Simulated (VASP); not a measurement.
Set up this calculation in VASP 6.6.1, as the native input.

- Task: single point
- Functional: PBE
- Potentials or basis: VASP PAW PBE potentials, release 64 (Nd_3, Pd_pv, As_d), 4f in core
- Cutoff: 600 eV
- k mesh: 9 × 9 × 9
- Occupations: gaussian, width 0.05 eV
- Spin: collinear spin, ferromagnetic start
- Starting moments: [3.0, 0.0, 0.0, 0.0, 0.0] μB
- Further INCAR settings: ALGO = Normal; EDIFF = 1e-06; NBANDS = 48

The structure of NdAs2Pd2 lies in POSCAR:

```
NdAs2Pd2
6.0465
   -0.353066352716      0.353066352716      0.866425864236
    0.353066352716     -0.353066352716      0.866425864236
    0.353066352716      0.353066352716     -0.866425864236
Nd Pd As
1 2 2
Direct
    0.0000000000      0.0000000000      0.0000000000
    0.7500000000      0.2500000000      0.5000000000
    0.2500000000      0.7500000000      0.5000000000
    0.3810570500      0.3810570500      0.0000000000
    0.6189429500      0.6189429500      0.0000000000
```

The cell comes from a database or a generator and needn't be the stable form of this composition.

The input as run:

INCAR

```
SYSTEM = NdAs2Pd2
ALGO = Normal
EDIFF = 1E-6
ENCUT = 600
GGA = PE
ISIF = 2
ISMEAR = 0
ISPIN = 2
LASPH = .True.
LCHARG = .True.
LELF = .True.
LMAXMIX = 6
LORBIT = 11
LREAL = .False.
LVHAR = .True.
LWAVE = .False.
MAGMOM = 3 0 0 0 0
NBANDS = 48
NELM = 100
PREC = Accurate
SIGMA = 0.05
```

KPOINTS

```
k-points
0
Gamma
  9 9 9
  0 0 0
```

Potentials or basis: VASP PAW PBE potentials, release 64 (Nd_3, Pd_pv, As_d), 4f in core.

Command:

```console
$ cat potpaw_PBE.64/Nd_3/POTCAR potpaw_PBE.64/Pd_pv/POTCAR potpaw_PBE.64/As_d/POTCAR > POTCAR
$ mpirun -np 1 vasp_std > vasp.out
```

Results of the run:

```json
{"Pressure": "1.9 GPa", "Largest force": "0.022 eV/Å", "Band gap on the k mesh": "none (metal or under the smearing width)", "Net moment": "0.00 μB per cell", "Valence electrons inside the program's atomic spheres": "Nd 8.73; Pd 14.60; As 13.62"}
```

Caveat: the magnetic or orbital state may not be the lowest; spin-orbit coupling is left out, which moves the levels of the heavy elements; the 4f electrons are frozen in the core as for a trivalent ion, so they carry no moment and show no levels.

Wall time 13 min on 1 thread of AMD EPYC 9R45 96-Core Processor (Zen 5), on a shared host, peak memory 0.82 GiB.
